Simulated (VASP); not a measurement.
A run of VASP 6.6.1 is set up as follows.

Contents of INCAR:

```
SYSTEM = LaAg
PREC     = Accurate       ! precision mode
ENCUT    = 520            ! plane-wave cutoff, eV
EDIFF    = 1E-7           ! SCF threshold, eV
ISMEAR   = -1             ! smearing method
SIGMA    = 0.08           ! smearing width, eV
LREAL    = .False.        ! projectors in reciprocal space
LASPH    = .True.         ! aspherical terms in the spheres
NELM     = 100            ! most SCF steps
ALGO     = Normal         ! electronic algorithm
ISIF     = 2              ! what is computed and relaxed
LWAVE    = .False.        ! write WAVECAR
LCHARG   = .False.        ! write CHGCAR
GGA      = PS             ! functional
NBANDS   = 18             ! bands
```

The input KPOINTS:

```
regular mesh
0
Gamma
  9 9 9
  0 0 0
```

Contents of POSCAR:

```
LaAg
1.0
    3.7724917861      0.0000000000      0.0000000000
    0.0000000000      3.7724917861      0.0000000000
    0.0000000000      0.0000000000      3.7724917861
La Ag
1 1
Direct
    0.5000000000      0.5000000000      0.5000000000
    0.0000000000      0.0000000000      0.0000000000
```

Potentials or basis: VASP PAW PBE potentials, release 64 (La, Ag).

Run with:

```sh
$ cat potpaw_PBE.64/La/POTCAR potpaw_PBE.64/Ag/POTCAR > POTCAR
$ mpirun -np 1 vasp_std > vasp.out
```

Estimate the pressure.

-0.9 GPa.

What does it give for the band gap on the k mesh?

Zero (bands 11 and 12 overlap by 2.13 eV).

Caveat: the PAW data sets were made with another functional, which shifts forces and pressure a little; spin-orbit coupling is left out, which moves the levels of the heavy elements.

The PBEsol single point behind this (2 atoms in its input) needed 28 s on one MPI rank of Intel Xeon Platinum 8375C (Ice Lake). The host was shared with other jobs.
